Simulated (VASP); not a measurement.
# TlBi2 (P6/mmm) in VASP: further runs

The runs below take TlBi2 through single point, with BLYP, PBEsol, LDA, r2SCAN.

Program: VASP 6.6.1. These are calculated values, not measurements. Logs are shortened: lines on timing, memory, paths and dates and some standing lists are left out, and cuts for length are marked.

### Step 1. The cell of the first run

Symmetry: P6/mmm, No. 191, hexagonal system. The conventional cell has a = 5.709 Å, b = 5.709 Å, c = 3.394 Å, α = 90.00°, β = 90.00°, γ = 120.00°. Tl (site symmetry 6/mmm) has 2 Tl at 3.39 Å and 12 Bi at 3.71 Å within 4.5 Å. Bi (site symmetry -6m2) has 5 Bi at 3.30 to 3.39 Å and 6 Tl at 3.71 Å within 4.3 Å.

### Step 2. Single point, BLYP

INCAR reads:

```
PREC     = Accurate       # precision mode
ENCUT    = 520            # plane-wave cutoff, eV
EDIFF    = 1E-7           # SCF threshold, eV
ISMEAR   = 1              # smearing method
SIGMA    = 0.1            # smearing width, eV
LREAL    = False          # projectors in reciprocal space
LASPH    = True           # aspherical terms in the spheres
NELM     = 100            # most SCF steps
ALGO     = Normal         # electronic algorithm
ISIF     = 2              # what is computed and relaxed
LWAVE    = False          # write WAVECAR
LCHARG   = False          # write CHGCAR
GGA      = B5             # functional
ALDAX    = 1.0          
AGGAX    = 1.0          
AGGAC    = 1.0          
ALDAC    = 0.0          
NBANDS   = 28             # bands
```

KPOINTS reads:

```
regular mesh
0
Gamma
  6 6 9
```

POSCAR reads:

```
TlBi2
1.0
    5.7086650000      0.0000000000      0.0000000000
   -2.8543320000      4.9438480000      0.0000000000
    0.0000000000      0.0000000000      3.3937560000
Tl Bi
1 2
Direct
    0.0000000000      0.0000000000      0.0000000000
    0.6666666667      0.3333333333      0.5000000000
    0.3333333333      0.6666666667      0.5000000000
```

Potentials or basis: VASP PAW PBE potentials, release 64 (Tl_d, Bi_d).

The run is started by

```console
$ cat potpaw_PBE.64/Tl_d/POTCAR potpaw_PBE.64/Bi_d/POTCAR > POTCAR
$ mpirun -np 1 vasp_std > vasp.out
```

OUTCAR:

```text
PREC = Accurate
   ENCUT = 520
   EDIFF = 1E-7
   ISMEAR = 1
   LREAL = False
   LASPH = True
   NELM = 100
   ISIF = 2
   GGA = B5

 ion  position               nearest neighbor table
   1  0.000  0.000  0.000-   3 3.71   3 3.71   2 3.71   2 3.71   2 3.71   3 3.71   2 3.71   3 3.71
                             2 3.71   2 3.71   3 3.71   3 3.71
   2  0.667  0.333  0.500-   3 3.30   3 3.30   3 3.30   1 3.71   1 3.71   1 3.71   1 3.71   1 3.71
                             1 3.71
   3  0.333  0.667  0.500-   2 3.30   2 3.30   2 3.30   1 3.71   1 3.71   1 3.71   1 3.71   1 3.71
                             1 3.71

  LATTYP: Found a hexagonal cell.
 ALAT       =     5.7086650000
 C/A-ratio  =     0.5944920572

  Lattice vectors:

 A1 = (   5.7086650000,   0.0000000000,   0.0000000000)
 A2 = (  -2.8543320000,   4.9438480000,   0.0000000000)
 A3 = (   0.0000000000,   0.0000000000,   3.3937560000)

Analysis of symmetry for initial positions (statically):
=====================================================================
 Subroutine PRICEL returns:
 Original cell was already a primitive cell.

 Routine SETGRP: Setting up the symmetry group for a
 hexagonal supercell.

 Subroutine GETGRP returns: Found 24 space group operations
 (whereof 24 operations were pure point group operations)
 out of a pool of 24 trial point group operations.

The static configuration has the point symmetry D_6h.

Analysis of symmetry for dynamics (positions and initial velocities):
=====================================================================
 Subroutine PRICEL returns:
 Original cell was already a primitive cell.

 Routine SETGRP: Setting up the symmetry group for a
 hexagonal supercell.

 Subroutine GETGRP returns: Found 24 space group operations
 (whereof 24 operations were pure point group operations)
 out of a pool of 24 trial point group operations.

The dynamic configuration has the point symmetry D_6h.

 Subroutine INISYM returns: Found 24 space group operations
 (whereof 24 operations are pure point group operations),
 and found     1 'primitive' translations

----------------------------------------------------------------------------------------

                                     Primitive cell

  volume of cell :      95.7812

  direct lattice vectors                    reciprocal lattice vectors
     5.708665000  0.000000000  0.000000000     0.175172304  0.101135778  0.000000000
    -2.854332000  4.943848000  0.000000000     0.000000000  0.202271591  0.000000000
     0.000000000  0.000000000  3.393756000     0.000000000  0.000000000  0.294658779

  length of vectors
     5.708665000  5.708663960  3.393756000     0.202271554  0.202271591  0.294658779

  position of ions in fractional coordinates (direct lattice)
     0.000000000  0.000000000  0.000000000
     0.666666667  0.333333333  0.500000000
     0.333333333  0.666666667  0.500000000

  ion indices of the primitive-cell ions
   primitive index   ion index
                 1           1
                 2           2
                 3           3

----------------------------------------------------------------------------------------

 KPOINTS: regular mesh

Automatic generation of k-mesh.
 Grid dimensions read from file:
 generate k-points for:    6    6    9

 Generating k-lattice:

  Cartesian coordinates                     Fractional coordinates (reciprocal lattice)
     0.029195384  0.016855963  0.000000000     0.166666667 -0.000000000  0.000000000
     0.000000000  0.033711932  0.000000000     0.000000000  0.166666667  0.000000000
     0.000000000  0.000000000  0.032739864     0.000000000  0.000000000  0.111111111

  Length of vectors
     0.033711926  0.033711932  0.032739864

  Shift w.r.t. Gamma in fractional coordinates (k-lattice)
     0.000000000  0.000000000  0.000000000

 Subroutine IBZKPT returns following result:
 ===========================================

 Found     35 irreducible k-points:

 Following reciprocal coordinates:
            Coordinates               Weight
  0.000000  0.000000  0.000000      1.000000
  0.166667  0.000000  0.000000      6.000000
  0.333333 -0.000000  0.000000      6.000000
  0.500000 -0.000000  0.000000      3.000000
  0.166667  0.166667  0.000000      6.000000
  0.333333  0.166667  0.000000     12.000000
[... 16 lines left out ...]
  0.166667  0.000000  0.333333     12.000000
  0.333333 -0.000000  0.333333     12.000000
 [... further k-points ...]
   k-points           NKPTS =     35   k-points in BZ     NKDIM =     35   number of bands    NBANDS=     28
   number of dos      NEDOS =    301   number of ions     NIONS =      3
   total plane-waves  NPLWV =  49392
   dimension x,y,z NGX =    42 NGY =   42 NGZ =   28
   dimension x,y,z NGXF=    84 NGYF=   84 NGZF=   56
   ions per type =               1   2
   NGX,Y,Z   is equivalent  to a cutoff of  12.23, 12.23, 13.72 a.u.
   NGXF,Y,Z  is equivalent  to a cutoff of  24.46, 24.46, 27.43 a.u.
 SYSTEM =  unknown system
   PREC   = accura    normal or accurate (medium, high low for compatibility)
   ISTART =      0    job   : 0-new  1-cont  2-samecut
   ICHARG =      2    charge: 1-file 2-atom 10-const
   ISPIN  =      1    spin polarized calculation?
   LNONCOLLINEAR =      F non collinear calculations
   LSORBIT =      F    spin-orbit coupling
   LASPH  =      T    aspherical Exc in radial PAW
   ENCUT  =  520.0 eV  38.22 Ry    6.18 a.u.  10.61 10.61  6.31*2*pi/ulx,y,z
   NELM   =    100;   NELMIN=  2; NELMDL= -5     # of ELM steps
   EDIFF  = 0.1E-06   stopping-criterion for ELM
   LREAL  =      F    real-space projection
   EDIFFG = 0.1E-05   stopping-criterion for IOM
   NSW    =      0    number of steps for IOM
   IBRION =     -1    ionic relax: 0-MD 1-quasi-New 2-CG
   NFREE  =      0    steps in history (QN), initial steepest desc. (CG)
   ISIF   =      2    stress and relaxation
   ISYM   =      2    0-nonsym 1-usesym 2-fastsym
   POTIM  = 0.5000    time-step for ionic-motion
   TEBEG  =    0.0;   TEEND  =   0.0 temperature during run
   PSTRESS=    0.0 pullay stress
   NELECT =      43.0000    total number of electrons
   NUPDOWN=      -1.0000    fix difference up-down
   EMIN   =  10.00;   EMAX   =-10.00  energy-range for DOS
   EFERMI =   0.00;   METHOD = LEGACY
   ISMEAR =     1;   SIGMA  =   0.10  broadening in eV -4-tet -1-fermi 0-gaus
   EFERMI_NEDOS =   21; number of points for ismear=-14 and -15
   IALGO  =     38    algorithm
   IMIX   =      4    mixing-type and parameters
     AMIX     =   0.40;   BMIX     =  1.00
     AMIX_MAG =   1.60;   BMIX_MAG =  1.00
  volume/ion in A,a.u.               =      31.93       215.45
  Fermi-wavevector in a.u.,A,eV,Ry     =   1.253538  2.368844 21.379622  1.571358
  Thomas-Fermi vector in A             =   2.387386
   LORBIT       =      0    0 simple, 1 ext, 2 COOP (PROOUT), +10 PAW based schemes
   GGA     = B5    functional components
   LHFCALC =     F    Hartree Fock is set to
   AEXX    =    0.0000 exact exchange contribution
   IVDW    =     0    specifies the selected vdW correction
   LEPSILON=     F    determine dielectric tensor
   LRPA    =     F    only Hartree local field effects (RPA)
 non-spin polarized calculation
 Methfessel and Paxton  Order N= 1 SIGMA  =   0.10
  energy-cutoff  :      520.00
  volume of cell :       95.78
 maximum number of plane-waves:      2641
   NGX = 21   NGY = 21   NGZ = 13

 number of electron      42.9999997 magnetization

 Free energy of the ion-electron system (eV)
  ---------------------------------------------------
  ext. energy  EPLUGINS =         0.00000000
  ---------------------------------------------------
  free energy    TOTEN  =        -7.95885391 eV

  energy without entropy =       -7.95699205  energy(sigma->0) =       -7.95823329

 E-fermi :   7.5891     XC(G=0):  -9.3752

 val. band max:        7.5665847477   @ k =   0.3333   0.1667   0.0000
 cond. band min:       7.6241023157   @ k =   0.3333   0.1667   0.2222
 fundamental gap:      0.0575175680
 Fermi energy:         7.5890777522

 k-point     1 :       0.0000    0.0000    0.0000
  band No.  band energies     occupation
      1     -15.5070      2.00000
      2     -15.4278      2.00000
      3     -15.4278      2.00000
      4     -15.4065      2.00000
      5     -15.3491      2.00000
      6     -15.3491      2.00000
[... 20 lines left out ...]
     27      14.2770      0.00000
     28      15.9510      0.00000

 k-point     2 :       0.1667    0.0000    0.0000
  band No.  band energies     occupation
      1     -15.5052      2.00000
      2     -15.4485      2.00000
      3     -15.4413      2.00000
      4     -15.3956      2.00000
      5     -15.3501      2.00000
      6     -15.3466      2.00000
[... 20 lines left out ...]
     27      14.4043      0.00000
     28      15.5759      0.00000

 k-point     3 :       0.3333   -0.0000    0.0000
  band No.  band energies     occupation
      1     -15.5001      2.00000
      2     -15.4740      2.00000
      3     -15.4612      2.00000
      4     -15.3908      2.00000
      5     -15.3520      2.00000
      6     -15.3403      2.00000
[... 20 lines left out ...]
     27      14.7504      0.00000
     28      14.9215      0.00000

 k-point     4 :       0.5000   -0.0000    0.0000
  band No.  band energies     occupation
      1     -15.4921      2.00000
      2     -15.4896      2.00000
      3     -15.4693      2.00000
      4     -15.3904      2.00000
      5     -15.3529      2.00000
      6     -15.3359      2.00000
[... 578 lines left out ...]
     27      11.5405      0.00000
     28      13.0880      0.00000

 k-point    23 :       0.1667    0.0000    0.3333
  band No.  band energies     occupation
      1     -15.4362      2.00000
      2     -15.4318      2.00000
      3     -15.4009      2.00000
      4     -15.3968      2.00000
      5     -15.3777      2.00000
      6     -15.3439      2.00000
[... 20 lines left out ...]
     27      11.7123      0.00000
     28      13.5873      0.00000

 k-point    24 :       0.3333   -0.0000    0.3333
  band No.  band energies     occupation
      1     -15.4558      2.00000
      2     -15.4483      2.00000
      3     -15.4032      2.00000
      4     -15.3900      2.00000
      5     -15.3830      2.00000
      6     -15.3512      2.00000
[... 20 lines left out ...]
     27      11.4229      0.00000
     28      13.9905      0.00000

 [... further k-points ...]

------------------------ aborting loop because EDIFF is reached ----------------------------------------

  FORCE on cell =-STRESS in cart. coord.  units (eV):
  Direction    XX          YY          ZZ          XY          YZ          ZX
  --------------------------------------------------------------------------------------
  -------------------------------------------------------------------------------------
  Total        2.7440262      2.7440252      2.5454521      0.0000003      0.0000000     -0.0000000
  in kB       45.9006208     45.9006038     42.5789777      0.0000046      0.0000000     -0.0000000
  external PRESSURE =      44.7934008 kB  Pullay stress =       0.0000000 kB

 VOLUME and BASIS-vectors are now :
 -----------------------------------------------------------------------------
  energy-cutoff  :      520.00
  volume of cell :       95.78
      direct lattice vectors                 reciprocal lattice vectors
     5.708665000  0.000000000  0.000000000     0.175172304  0.101135778  0.000000000
    -2.854332000  4.943848000  0.000000000     0.000000000  0.202271591  0.000000000
     0.000000000  0.000000000  3.393756000     0.000000000  0.000000000  0.294658779

 POSITION                                       TOTAL-FORCE (eV/Angst)
 -----------------------------------------------------------------------------------
      0.00000      0.00000      0.00000         0.000000      0.000000     -0.000000
      2.85433      1.64795      1.69688        -0.000000      0.000000      0.000000
      0.00000      3.29590      1.69688         0.000000     -0.000000     -0.000000
 -----------------------------------------------------------------------------------
    total drift:                                0.000000      0.000000     -0.000000

  FREE ENERGIE OF THE ION-ELECTRON SYSTEM (eV)
  ---------------------------------------------------
  free  energy   TOTEN  =        -7.9588539129 eV

  energy  without entropy=       -7.9569920522  energy(sigma->0) =       -7.95823329
```

It took 88 s on 1 thread of Intel Xeon Platinum 8488C (Sapphire Rapids), shared host; peak memory 0.26 GiB.

What came out:

```yaml
Free_energy: -7.9589 eV
Pressure: 4.5 GPa
Band_gap_on_the_k_mesh: zero (an odd number of electrons rules out a gap without spin polarisation)
```

Caveat: the cell stands under pressure; the PAW data sets were made with another functional, which shifts forces and pressure a little; spin-orbit coupling is left out, which moves the levels of the heavy elements.

### Step 3. Single point, PBEsol

INCAR reads:

```
PREC = Accurate ; ENCUT = 520
EDIFF = 1E-7 ; ISMEAR = 1
SIGMA = 0.1 ; LREAL = F
LASPH = T ; NELM = 60
ALGO = Normal ; ISIF = 2
LWAVE = F ; LCHARG = F
GGA = PS ; NBANDS = 28
```

KPOINTS is that of step 2.

POSCAR is that of step 2.

Potentials or basis: VASP PAW PBE potentials, release 64 (Tl_d, Bi_d).

The run is started by

```console
$ cat potpaw_PBE.64/Tl_d/POTCAR potpaw_PBE.64/Bi_d/POTCAR > POTCAR
$ mpirun -np 1 vasp_std > vasp.out
```

Wall time 72 s (1 thread of Intel Xeon Platinum 8488C (Sapphire Rapids), shared host); peak memory 0.26 GiB.

Results (log left out):

- Free energy: -11.3266 eV
- Pressure: -2.0 GPa
- Band gap on the k mesh: zero (an odd number of electrons rules out a gap without spin polarisation)

Stress tensor (GPa, compression positive):
```
-1.94  0.00  0.00
 0.00 -1.94  0.00
 0.00  0.00 -2.06
```

Levels at points of the mesh, in eV from the Fermi level:
```
           k point  band 19  band 20  band 21  band 22  band 23  band 24  band 25  band 26
(0.00, 0.00, 0.00)    -3.29    -3.29    -2.01    -2.01     2.07     5.19     6.36     6.36
(0.50, 0.00, 0.00)    -4.57    -0.66    -0.22     1.70     2.78     3.14     3.22     3.85
```

Caveat: the PAW data sets were made with another functional, which shifts forces and pressure a little; spin-orbit coupling is left out, which moves the levels of the heavy elements.

### Step 4. Single point, LDA

INCAR reads:

```
SYSTEM = TlBi2
PREC = Accurate
ENCUT = 520
EDIFF = 1E-7
ISMEAR = 1
SIGMA = 0.1
LREAL = .False.
LASPH = .True.
NELM = 60
ALGO = Normal
ISIF = 2
LWAVE = .False.
LCHARG = .False.
NBANDS = 28
```

KPOINTS reads:

```
regular mesh
0
Gamma
  6 6 9
  0 0 0
```

POSCAR is that of step 3.

Potentials or basis: VASP PAW LDA potentials, release 64 (Tl_d, Bi_d).

The run is started by

```console
$ cat potpaw_LDA.64/Tl_d/POTCAR potpaw_LDA.64/Bi_d/POTCAR > POTCAR
$ mpirun -np 1 vasp_std > vasp.out
```

Wall time 59 s (1 thread of Intel Xeon Platinum 8488C (Sapphire Rapids), shared host); peak memory 0.23 GiB.

It converged, with:

| Quantity | Value |
| --- | --- |
| Free energy | -12.0712 eV |
| Pressure | -3.2 GPa |
| Band gap on the k mesh | zero (an odd number of electrons rules out a gap without spin polarisation) |

Stress tensor (GPa, compression positive):
```
-3.16  0.00  0.00
 0.00 -3.16  0.00
 0.00  0.00 -3.37
```

Levels at points of the mesh, in eV from the Fermi level:
| k point | band 18 | band 19 | band 20 | band 21 | band 22 | band 23 | band 24 | band 25 | band 26 | band 27 |
| --- | --- | --- | --- | --- | --- | --- | --- | --- | --- | --- |
| (0.00, 0.00, 0.00) | -6.21 | -3.27 | -3.27 | -2.00 | -2.00 | 2.04 | 5.14 | 6.29 | 6.29 | 6.45 |
| (0.50, 0.00, 0.00) | -7.36 | -4.55 | -0.67 | -0.21 | 1.69 | 2.78 | 3.11 | 3.18 | 3.82 | 6.85 |

Caveat: the cell stands under tension; spin-orbit coupling is left out, which moves the levels of the heavy elements.

### Step 5. Single point, r2SCAN

POSCAR is that of step 4.

INCAR.step1 reads:

```
SYSTEM = TlBi2
ALGO     = Normal         ! electronic algorithm
EDIFF    = 1E-4           ! SCF threshold, eV
ENCUT    = 520            ! plane-wave cutoff, eV
GGA      = PE             ! functional
ISMEAR   = 1              ! smearing method
LASPH    = .TRUE.         ! aspherical terms in the spheres
LCHARG   = .FALSE.        ! write CHGCAR
LREAL    = .FALSE.        ! projectors in reciprocal space
LWAVE    = .TRUE.         ! write WAVECAR
NBANDS   = 28             ! bands
NELM     = 100            ! most SCF steps
PREC     = Accurate       ! precision mode
SIGMA    = 0.1            ! smearing width, eV
```

INCAR.step2 reads:

```
SYSTEM = TlBi2
ALGO     = Normal         ! electronic algorithm
EDIFF    = 1E-6           ! SCF threshold, eV
ENCUT    = 520            ! plane-wave cutoff, eV
ISIF     = 2              ! what is computed and relaxed
ISMEAR   = 1              ! smearing method
ISTART   = 1            
LASPH    = .TRUE.         ! aspherical terms in the spheres
LCHARG   = .FALSE.        ! write CHGCAR
LMIXTAU  = .TRUE.       
LREAL    = .FALSE.        ! projectors in reciprocal space
LWAVE    = .FALSE.        ! write WAVECAR
METAGGA  = R2SCAN         ! meta-GGA
NBANDS   = 28             ! bands
NELM     = 100            ! most SCF steps
PREC     = Accurate       ! precision mode
SIGMA    = 0.1            ! smearing width, eV
```

KPOINTS reads:

```
k-points
0
G
  6 6 9
  0 0 0
```

Potentials or basis: VASP PAW PBE potentials, release 64 (Tl_d, Bi_d).

The run is started by

```console
$ cat potpaw_PBE.64/Tl_d/POTCAR potpaw_PBE.64/Bi_d/POTCAR > POTCAR
$ cp INCAR.step1 INCAR
$ mpirun -np 1 vasp_std > vasp.out
$ cp INCAR.step2 INCAR
$ mpirun -np 1 vasp_std > vasp.out
```

Run time: 3.1 min. Hardware: 1 thread of Intel Xeon Platinum 8488C (Sapphire Rapids), shared host; peak memory 0.27 GiB.

The run converged. Its results:

- Free energy: -170.1418 eV
- Pressure: 0.0 GPa
- Band gap on the k mesh: zero (an odd number of electrons rules out a gap without spin polarisation)

Levels at points of the mesh, in eV from the Fermi level:
```csv
k point,band 18,band 19,band 20,band 21,band 22,band 23,band 24,band 25,band 26,band 27
"(0.00, 0.00, 0.00)",-6.47,-3.51,-3.51,-2.02,-2.02,2.15,5.42,6.60,6.60,6.83
"(0.50, 0.00, 0.00)",-7.65,-4.79,-0.78,-0.14,1.78,2.95,3.26,3.39,4.02,7.30
```

Caveat: the PAW data sets were made with another functional, which shifts forces and pressure a little; spin-orbit coupling is left out, which moves the levels of the heavy elements.

### Step 6. The runs side by side

| level | potentials or basis | gap on the mesh (eV) | pressure (GPa) |
| --- | --- | --- | --- |
| BLYP | VASP PAW PBE potentials, release 64 (Tl_d, Bi_d) | none | 4.5 |
| PBEsol | VASP PAW PBE potentials, release 64 (Tl_d, Bi_d) | none | -2.0 |
| LDA | VASP PAW LDA potentials, release 64 (Tl_d, Bi_d) | none | -3.2 |
| r2SCAN | VASP PAW PBE potentials, release 64 (Tl_d, Bi_d) | none | 0.0 |

Alike in all rows: task single point; no spin polarisation; cell as given; k mesh 6 × 6 × 9; cutoff (eV) 520; smearing methfessel-paxton 0.1 eV.

Caveats: spin-orbit coupling is left out, which moves the levels of the heavy elements; the PAW data sets were made with another functional, which shifts forces and pressure a little (at least some runs); the cell stands under pressure (at least some runs); the cell stands under tension (at least some runs).

Absolute energies hang on the potentials; compare differences alone.
